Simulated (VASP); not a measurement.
# CaIr2 (Cm) in VASP: further runs, part 2 of 2

VASP 6.6.1. Earlier steps stand in the parts before.

### Step 3. Single point, PBEsol

The input, INCAR:

```
ALGO = Normal
EDIFF = 1E-6
ENCUT = 520
GGA = PS
ISIF = 2
ISMEAR = 0
LASPH = True
LCHARG = False
LREAL = False
LWAVE = False
NBANDS = 37
NELM = 80
PREC = Accurate
SIGMA = 0.1
```

The input, KPOINTS:

```
k-points
0
Gamma
  5 5 5
```

The input, POSCAR:

```
CaIr2
1.0
    0.0000000000      3.7711580000      3.7711580000
    3.7711580000      0.0000000000      3.7711580000
    3.7711580000      3.7711580000      0.0000000000
Ca Ir
2 4
Direct
    0.2500000000      0.2500000000      0.2500000000
    0.0000000000      0.0000000000      0.0000000000
    0.6250000000      0.6250000000      0.6250000000
    0.1250000000      0.6250000000      0.6250000000
    0.6250000000      0.1250000000      0.6250000000
    0.6263258527      0.6236741473      0.1263258527
```

Potentials or basis: VASP PAW PBE potentials, release 64 (Ca_sv, Ir).

Run with:

```bash
> cat potpaw_PBE.64/Ca_sv/POTCAR potpaw_PBE.64/Ir/POTCAR > POTCAR
> mpirun -np 1 vasp_std > vasp.out
```

OUTCAR:

```text
EDIFF = 1E-6
   ENCUT = 520
   GGA = PS
   ISIF = 2
   ISMEAR = 0
   LASPH = True
   LREAL = False
   NELM = 80
   PREC = Accurate

 ion  position               nearest neighbor table
   1  0.250  0.250  0.250-   6 3.12   5 3.13   3 3.13   4 3.13   5 3.13   3 3.13   4 3.13   3 3.13
                             5 3.13   4 3.13   6 3.13   6 3.13
   2  0.000  0.000  0.000-   6 3.12   6 3.12   3 3.13   4 3.13   3 3.13   3 3.13   4 3.13   5 3.13
                             4 3.13   5 3.13   5 3.13   6 3.14
   3  0.625  0.625  0.625-   6 2.66   5 2.67   4 2.67   5 2.67   4 2.67   6 2.67   1 3.13   2 3.13
                             2 3.13   1 3.13   2 3.13   1 3.13
   4  0.125  0.625  0.625-   3 2.67   5 2.67   3 2.67   5 2.67   6 2.67   6 2.67   1 3.13   2 3.13
                             2 3.13   1 3.13   1 3.13   2 3.13
   5  0.625  0.125  0.625-   6 2.66   3 2.67   3 2.67   4 2.67   4 2.67   6 2.67   2 3.13   1 3.13
                             2 3.13   1 3.13   2 3.13   1 3.13
   6  0.626  0.624  0.126-   3 2.66   5 2.66   4 2.67   4 2.67   5 2.67   3 2.67   1 3.12   2 3.12
                             2 3.12   1 3.13   1 3.13   2 3.14

  LATTYP: Found a face centered cubic cell.
 ALAT       =     7.5423160000

  Lattice vectors:

 A1 = (   0.0000000000,   3.7711580000,   3.7711580000)
 A2 = (   3.7711580000,   0.0000000000,   3.7711580000)
 A3 = (   3.7711580000,   3.7711580000,   0.0000000000)

Analysis of symmetry for initial positions (statically):
=====================================================================
 Subroutine PRICEL returns:
 Original cell was already a primitive cell.

 Routine SETGRP: Setting up the symmetry group for a
 face centered cubic supercell.

 Subroutine GETGRP returns: Found  2 space group operations
 (whereof  2 operations were pure point group operations)
 out of a pool of 48 trial point group operations.

The static configuration has the point symmetry C_1h.

Analysis of symmetry for dynamics (positions and initial velocities):
[... 141 lines left out ...]
  Fermi-wavevector in a.u.,A,eV,Ry     =   1.318215  2.491064 23.642704  1.737690
  Thomas-Fermi vector in A             =   2.448200
   LORBIT       =      0    0 simple, 1 ext, 2 COOP (PROOUT), +10 PAW based schemes
   GGA     = PS    functional components
   LHFCALC =     F    Hartree Fock is set to
   AEXX    =    0.0000 exact exchange contribution
   IVDW    =     0    specifies the selected vdW correction
   LEPSILON=     F    determine dielectric tensor
   LRPA    =     F    only Hartree local field effects (RPA)
 non-spin polarized calculation
 Gauss-broadening in eV      SIGMA  =   0.10
  energy-cutoff  :      520.00
  volume of cell :      107.26
 maximum number of plane-waves:      2900
   NGX = 19   NGY = 19   NGZ = 19

 number of electron      56.0000003 magnetization

 Free energy of the ion-electron system (eV)
  ---------------------------------------------------
  ext. energy  EPLUGINS =         0.00000000
  ---------------------------------------------------
  free energy    TOTEN  =       -46.03948592 eV

  energy without entropy =      -46.00486242  energy(sigma->0) =      -46.02217417

 E-fermi :   6.3006     XC(G=0): -12.0648

 val. band max:        6.2244737655   @ k =   0.0000  -0.4000   0.4000
 cond. band min:       6.3196547907   @ k =   0.0000   0.4000   0.0000
 fundamental gap:      0.0951810253
 Fermi energy:         6.3005504447

 k-point     1 :       0.0000    0.0000    0.0000
  band No.  band energies     occupation
      1     -33.1964      2.00000
      2     -33.1001      2.00000
      3     -14.4614      2.00000
      4     -14.4613      2.00000
      5     -14.4613      2.00000
      6     -14.2222      2.00000
[... 949 lines left out ...]
     36      10.0155      0.00000
     37      10.1103      0.00000

 [... further k-points ...]

------------------------ aborting loop because EDIFF is reached ----------------------------------------

  FORCE on cell =-STRESS in cart. coord.  units (eV):
  Direction    XX          YY          ZZ          XY          YZ          ZX
  --------------------------------------------------------------------------------------
  -------------------------------------------------------------------------------------
  Total       -2.3986812     -2.3967282     -2.3986812      0.0007418     -0.0007418      0.0006361
  in kB      -35.8285259    -35.7993543    -35.8285259      0.0110796     -0.0110796      0.0095015
  external PRESSURE =     -35.8188020 kB  Pullay stress =       0.0000000 kB

 VOLUME and BASIS-vectors are now :
 -----------------------------------------------------------------------------
  energy-cutoff  :      520.00
  volume of cell :      107.26
      direct lattice vectors                 reciprocal lattice vectors
     0.000000000  3.771158000  3.771158000    -0.132585270  0.132585270  0.132585270
     3.771158000  0.000000000  3.771158000     0.132585270 -0.132585270  0.132585270
     3.771158000  3.771158000  0.000000000     0.132585270  0.132585270 -0.132585270

 POSITION                                       TOTAL-FORCE (eV/Angst)
 -----------------------------------------------------------------------------------
      1.88558      1.88558      1.88558        -0.006092      0.010710      0.006092
      0.00000      0.00000      0.00000        -0.006067      0.010288      0.006067
      4.71395      4.71395      4.71395         0.033096      0.026785      0.024755
      4.71395      2.82837      2.82837         0.024753     -0.012755     -0.024753
      2.82837      4.71395      2.82837        -0.024755      0.026785     -0.033096
      2.82837      2.83837      4.71395        -0.020935     -0.061814      0.020935
 -----------------------------------------------------------------------------------
    total drift:                               -0.000000     -0.000017      0.000000

  FREE ENERGIE OF THE ION-ELECTRON SYSTEM (eV)
  ---------------------------------------------------
  free  energy   TOTEN  =       -46.0394859196 eV

  energy  without entropy=      -46.0048624233  energy(sigma->0) =      -46.02217417
```

It took 97 s on 1 thread of Intel Xeon 6975P-C (Granite Rapids), shared host; peak memory 0.32 GiB.

Results:

| Property | Result |
| --- | --- |
| Free energy | -46.0395 eV |
| Pressure | -3.6 GPa |
| Largest force | 0.069 eV/Å |
| Band gap on the k mesh | none (metal or under the smearing width) |

Forces on the atoms (eV/Å):
```
Ca  -0.006  0.011  0.006
Ca  -0.006  0.010  0.006
Ir   0.033  0.027  0.025
Ir   0.025 -0.013 -0.025
Ir  -0.025  0.027 -0.033
Ir  -0.021 -0.062  0.021
```

Levels at points of the mesh, in eV from the Fermi level:
| k point | band 26 | band 27 | band 28 | band 29 | band 30 | band 31 |
| --- | --- | --- | --- | --- | --- | --- |
| (0.00, 0.00, 0.00) | -0.16 | 1.02 | 1.02 | 1.02 | 1.15 | 1.15 |

Caveat: the PAW data sets were made with another functional, which shifts forces and pressure a little.

### Step 4. Single point, PBEsol

The input, INCAR:

```
ALGO = Normal
EDIFF = 1E-6
ENCUT = 520
GGA = PS
ISIF = 2
ISMEAR = 0
LASPH = T
LCHARG = T
LELF = T
LREAL = F
LVHAR = T
LWAVE = F
NBANDS = 37
NELM = 60
PREC = Accurate
SIGMA = 0.1
```

KPOINTS is that of step 3.

Edit POSCAR of step 3 so:

```diff
@@ -13,2 +13,2 @@
     0.6250000000      0.1250000000      0.6250000000
-    0.6263258527      0.6236741473      0.1263258527
+    0.6276517054      0.6223482946      0.1276517054
```

Potentials or basis: VASP PAW PBE potentials, release 64 (Ca_sv, Ir).

Run with:

```bash
> cat potpaw_PBE.64/Ca_sv/POTCAR potpaw_PBE.64/Ir/POTCAR > POTCAR
> mpirun -np 1 vasp_std > vasp.out
```

OUTCAR:

```text
EDIFF = 1E-6
   ENCUT = 520
   GGA = PS
   ISIF = 2
   ISMEAR = 0
   LASPH = T
   LREAL = F
   NELM = 60
   PREC = Accurate

 ion  position               nearest neighbor table
   1  0.250  0.250  0.250-   6 3.11   5 3.13   3 3.13   4 3.13   5 3.13   3 3.13   4 3.13   3 3.13
                             5 3.13   4 3.13   6 3.13   6 3.13
   2  0.000  0.000  0.000-   6 3.12   6 3.12   3 3.13   4 3.13   3 3.13   3 3.13   4 3.13   5 3.13
                             4 3.13   5 3.13   5 3.13   6 3.14
   3  0.625  0.625  0.625-   6 2.65   5 2.67   4 2.67   5 2.67   4 2.67   6 2.68   1 3.13   2 3.13
                             2 3.13   1 3.13   2 3.13   1 3.13
   4  0.125  0.625  0.625-   3 2.67   5 2.67   3 2.67   5 2.67   6 2.67   6 2.67   1 3.13   2 3.13
                             2 3.13   1 3.13   1 3.13   2 3.13
   5  0.625  0.125  0.625-   6 2.65   3 2.67   3 2.67   4 2.67   4 2.67   6 2.68   2 3.13   1 3.13
                             2 3.13   1 3.13   2 3.13   1 3.13
   6  0.628  0.622  0.128-   3 2.65   5 2.65   4 2.67   4 2.67   5 2.68   3 2.68   1 3.11   2 3.12
                             2 3.12   1 3.13   1 3.13   2 3.14

  LATTYP: Found a face centered cubic cell.
 ALAT       =     7.5423160000

  Lattice vectors:

 A1 = (   0.0000000000,   3.7711580000,   3.7711580000)
 A2 = (   3.7711580000,   0.0000000000,   3.7711580000)
 A3 = (   3.7711580000,   3.7711580000,   0.0000000000)

Analysis of symmetry for initial positions (statically):
=====================================================================
 Subroutine PRICEL returns:
 Original cell was already a primitive cell.

 Routine SETGRP: Setting up the symmetry group for a
 face centered cubic supercell.

 Subroutine GETGRP returns: Found  2 space group operations
 (whereof  2 operations were pure point group operations)
 out of a pool of 48 trial point group operations.

The static configuration has the point symmetry C_1h.

Analysis of symmetry for dynamics (positions and initial velocities):
=====================================================================
 Subroutine PRICEL returns:
 Original cell was already a primitive cell.

 Routine SETGRP: Setting up the symmetry group for a
 face centered cubic supercell.

 Subroutine GETGRP returns: Found  2 space group operations
 (whereof  2 operations were pure point group operations)
 out of a pool of 48 trial point group operations.

The dynamic configuration has the point symmetry C_1h.

 Subroutine INISYM returns: Found  2 space group operations
 (whereof  2 operations are pure point group operations),
 and found     1 'primitive' translations

----------------------------------------------------------------------------------------

                                     Primitive cell

  volume of cell :     107.2640

  direct lattice vectors                    reciprocal lattice vectors
     0.000000000  3.771158000  3.771158000    -0.132585270  0.132585270  0.132585270
     3.771158000  0.000000000  3.771158000     0.132585270 -0.132585270  0.132585270
     3.771158000  3.771158000  0.000000000     0.132585270  0.132585270 -0.132585270

  length of vectors
     5.333222789  5.333222789  5.333222789     0.229644423  0.229644423  0.229644423

  position of ions in fractional coordinates (direct lattice)
     0.250000000  0.250000000  0.250000000
     0.000000000  0.000000000  0.000000000
     0.625000000  0.625000000  0.625000000
[... 39 lines left out ...]
 Following reciprocal coordinates:
            Coordinates               Weight
  0.000000  0.000000  0.000000      1.000000
  0.200000  0.000000  0.000000      2.000000
  0.000000  0.200000  0.000000      4.000000
  0.000000  0.000000  0.200000      2.000000
  0.400000  0.000000  0.000000      2.000000
  0.000000  0.400000  0.000000      4.000000
[... 16 lines left out ...]
 -0.400000  0.000000  0.200000      2.000000
 -0.200000  0.200000  0.000000      4.000000
 [... further k-points ...]
   k-points           NKPTS =     39   k-points in BZ     NKDIM =     39   number of bands    NBANDS=     37
   number of dos      NEDOS =    301   number of ions     NIONS =      6
   total plane-waves  NPLWV =  64000
   dimension x,y,z NGX =    40 NGY =   40 NGZ =   40
   dimension x,y,z NGXF=    80 NGYF=   80 NGZF=   80
   ions per type =               2   4
   NGX,Y,Z   is equivalent  to a cutoff of  12.47, 12.47, 12.47 a.u.
   NGXF,Y,Z  is equivalent  to a cutoff of  24.94, 24.94, 24.94 a.u.
 SYSTEM =  unknown system
   PREC   = accura    normal or accurate (medium, high low for compatibility)
   ISTART =      0    job   : 0-new  1-cont  2-samecut
   ICHARG =      2    charge: 1-file 2-atom 10-const
   ISPIN  =      1    spin polarized calculation?
   LNONCOLLINEAR =      F non collinear calculations
   LSORBIT =      F    spin-orbit coupling
   LASPH  =      T    aspherical Exc in radial PAW
   ENCUT  =  520.0 eV  38.22 Ry    6.18 a.u.   9.92  9.92  9.92*2*pi/ulx,y,z
   NELM   =     60;   NELMIN=  2; NELMDL= -5     # of ELM steps
   EDIFF  = 0.1E-05   stopping-criterion for ELM
   LREAL  =      F    real-space projection
   EDIFFG = 0.1E-04   stopping-criterion for IOM
   NSW    =      0    number of steps for IOM
   IBRION =     -1    ionic relax: 0-MD 1-quasi-New 2-CG
   NFREE  =      0    steps in history (QN), initial steepest desc. (CG)
   ISIF   =      2    stress and relaxation
   ISYM   =      2    0-nonsym 1-usesym 2-fastsym
   POTIM  = 0.5000    time-step for ionic-motion
   TEBEG  =    0.0;   TEEND  =   0.0 temperature during run
   PSTRESS=    0.0 pullay stress
   NELECT =      56.0000    total number of electrons
   NUPDOWN=      -1.0000    fix difference up-down
   EMIN   =  10.00;   EMAX   =-10.00  energy-range for DOS
   EFERMI =   0.00;   METHOD = LEGACY
   ISMEAR =     0;   SIGMA  =   0.10  broadening in eV -4-tet -1-fermi 0-gaus
   EFERMI_NEDOS =   21; number of points for ismear=-14 and -15
   IALGO  =     38    algorithm
   IMIX   =      4    mixing-type and parameters
     AMIX     =   0.40;   BMIX     =  1.00
     AMIX_MAG =   1.60;   BMIX_MAG =  1.00
  volume/ion in A,a.u.               =      17.88       120.64
  Fermi-wavevector in a.u.,A,eV,Ry     =   1.318215  2.491064 23.642704  1.737690
  Thomas-Fermi vector in A             =   2.448200
   LORBIT       =      0    0 simple, 1 ext, 2 COOP (PROOUT), +10 PAW based schemes
   GGA     = PS    functional components
   LHFCALC =     F    Hartree Fock is set to
   AEXX    =    0.0000 exact exchange contribution
   IVDW    =     0    specifies the selected vdW correction
   LEPSILON=     F    determine dielectric tensor
   LRPA    =     F    only Hartree local field effects (RPA)
 non-spin polarized calculation
 Gauss-broadening in eV      SIGMA  =   0.10
  energy-cutoff  :      520.00
  volume of cell :      107.26
 maximum number of plane-waves:      2900
   NGX = 19   NGY = 19   NGZ = 19

 number of electron      56.0000003 magnetization

 Free energy of the ion-electron system (eV)
  ---------------------------------------------------
  ext. energy  EPLUGINS =         0.00000000
  ---------------------------------------------------
  free energy    TOTEN  =       -46.03855878 eV

  energy without entropy =      -46.00394319  energy(sigma->0) =      -46.02125098

 E-fermi :   6.3006     XC(G=0): -12.0647

 val. band max:        6.2247296435   @ k =   0.0000  -0.4000   0.4000
 cond. band min:       6.3189558632   @ k =   0.0000   0.4000   0.0000
 fundamental gap:      0.0942262197
 Fermi energy:         6.3006477332

 k-point     1 :       0.0000    0.0000    0.0000
  band No.  band energies     occupation
      1     -33.1967      2.00000
      2     -33.1004      2.00000
      3     -14.4616      2.00000
      4     -14.4616      2.00000
      5     -14.4616      2.00000
      6     -14.2225      2.00000
[... 949 lines left out ...]
     36      10.0155      0.00000
     37      10.1102      0.00000

 [... further k-points ...]
[... 5 lines left out ...]
  --------------------------------------------------------------------------------------
  -------------------------------------------------------------------------------------
  Total       -2.3902662     -2.3825642     -2.3902662      0.0035640     -0.0035640      0.0040641
  in kB      -35.7028328    -35.5877900    -35.7028328      0.0532352     -0.0532350      0.0607044
  external PRESSURE =     -35.6644852 kB  Pullay stress =       0.0000000 kB

 VOLUME and BASIS-vectors are now :
 -----------------------------------------------------------------------------
  energy-cutoff  :      520.00
  volume of cell :      107.26
      direct lattice vectors                 reciprocal lattice vectors
     0.000000000  3.771158000  3.771158000    -0.132585270  0.132585270  0.132585270
     3.771158000  0.000000000  3.771158000     0.132585270 -0.132585270  0.132585270
     3.771158000  3.771158000  0.000000000     0.132585270  0.132585270 -0.132585270

 POSITION                                       TOTAL-FORCE (eV/Angst)
 -----------------------------------------------------------------------------------
      1.88558      1.88558      1.88558        -0.012149      0.021734      0.012149
      0.00000      0.00000      0.00000        -0.012160      0.020254      0.012160
      4.71395      4.71395      4.71395         0.066244      0.053594      0.049485
      4.71395      2.82837      2.82837         0.049470     -0.025445     -0.049470
      2.82837      4.71395      2.82837        -0.049485      0.053594     -0.066244
      2.82837      2.84837      4.71395        -0.041920     -0.123731      0.041920
 -----------------------------------------------------------------------------------
    total drift:                               -0.000018     -0.000038      0.000018

  FREE ENERGIE OF THE ION-ELECTRON SYSTEM (eV)
  ---------------------------------------------------
  free  energy   TOTEN  =       -46.0385587791 eV

  energy  without entropy=      -46.0039431877  energy(sigma->0) =      -46.02125098
```

OSZICAR:

```text
N       E                     dE             d eps       ncg     rms          rms(c)
DAV:   1     0.579763862365E+03    0.57976E+03   -0.25956E+04  2886   0.152E+03
DAV:   2    -0.749692493949E+01   -0.58726E+03   -0.56769E+03  2886   0.469E+02
DAV:   3    -0.476182225863E+02   -0.40121E+02   -0.38108E+02  4451   0.112E+02
DAV:   4    -0.505551237427E+02   -0.29369E+01   -0.29141E+01  4724   0.263E+01
DAV:   5    -0.506086463383E+02   -0.53523E-01   -0.53475E-01  4284   0.300E+00    0.245E+01
DAV:   6    -0.467769467713E+02    0.38317E+01   -0.31574E+01  4082   0.344E+01    0.798E+00
DAV:   7    -0.461835809172E+02    0.59337E+00   -0.31005E+00  3923   0.117E+01    0.445E+00
DAV:   8    -0.460560339413E+02    0.12755E+00   -0.41528E-01  4156   0.373E+00    0.120E+00
DAV:   9    -0.460392757434E+02    0.16758E-01   -0.97023E-02  4482   0.209E+00    0.253E-01
DAV:  10    -0.460390745412E+02    0.20120E-03   -0.47600E-03  4285   0.516E-01    0.199E-01
DAV:  11    -0.460385760683E+02    0.49847E-03   -0.16581E-03  4050   0.343E-01    0.617E-02
DAV:  12    -0.460385569649E+02    0.19103E-04   -0.17690E-04  4219   0.968E-02    0.155E-02
DAV:  13    -0.460385588006E+02   -0.18356E-05   -0.27161E-05  4126   0.327E-02    0.101E-02
DAV:  14    -0.460385587791E+02    0.21451E-07   -0.59653E-06  4038   0.177E-02
   1 F= -.46038559E+02 E0= -.46021251E+02  d E =-.346156E-01
```

stdout:

```text
POSCAR found type information on POSCAR CaIr
 POSCAR found :  2 types and       6 ions
 scaLAPACK will be used
 -----------------------------------------------------------------------------
|                                                                             |
|                                                                             |
|     You enforced a specific xc type in the INCAR file but a different       |
|     I HOPE YOU KNOW WHAT YOU ARE DOING!                                     |
|                                                                             |
 -----------------------------------------------------------------------------

 LDA part: xc-table for (Slater+PW92), standard interpolation
 POSCAR, INCAR and KPOINTS ok, starting setup
 FFT: planning ... GRIDC
 FFT: planning ... GRID_SOFT
 FFT: planning ... GRID
 WAVECAR not read
 entering main loop
```

Run time: 86 s. Hardware: 1 thread of Intel Xeon 6975P-C (Granite Rapids), shared host; peak memory 0.32 GiB.

What came out:

| Quantity | Value |
| --- | --- |
| Free energy | -46.0386 eV |
| Pressure | -3.6 GPa |
| Largest force | 0.137 eV/Å |
| Band gap on the k mesh | none (metal or under the smearing width) |

Forces in eV/Å, atoms in the order of the input:
```
Ca  -0.012  0.022  0.012
Ca  -0.012  0.020  0.012
Ir   0.066  0.054  0.049
Ir   0.049 -0.025 -0.049
Ir  -0.049  0.054 -0.066
Ir  -0.042 -0.124  0.042
```

Caveat: the PAW data sets were made with another functional, which shifts forces and pressure a little.
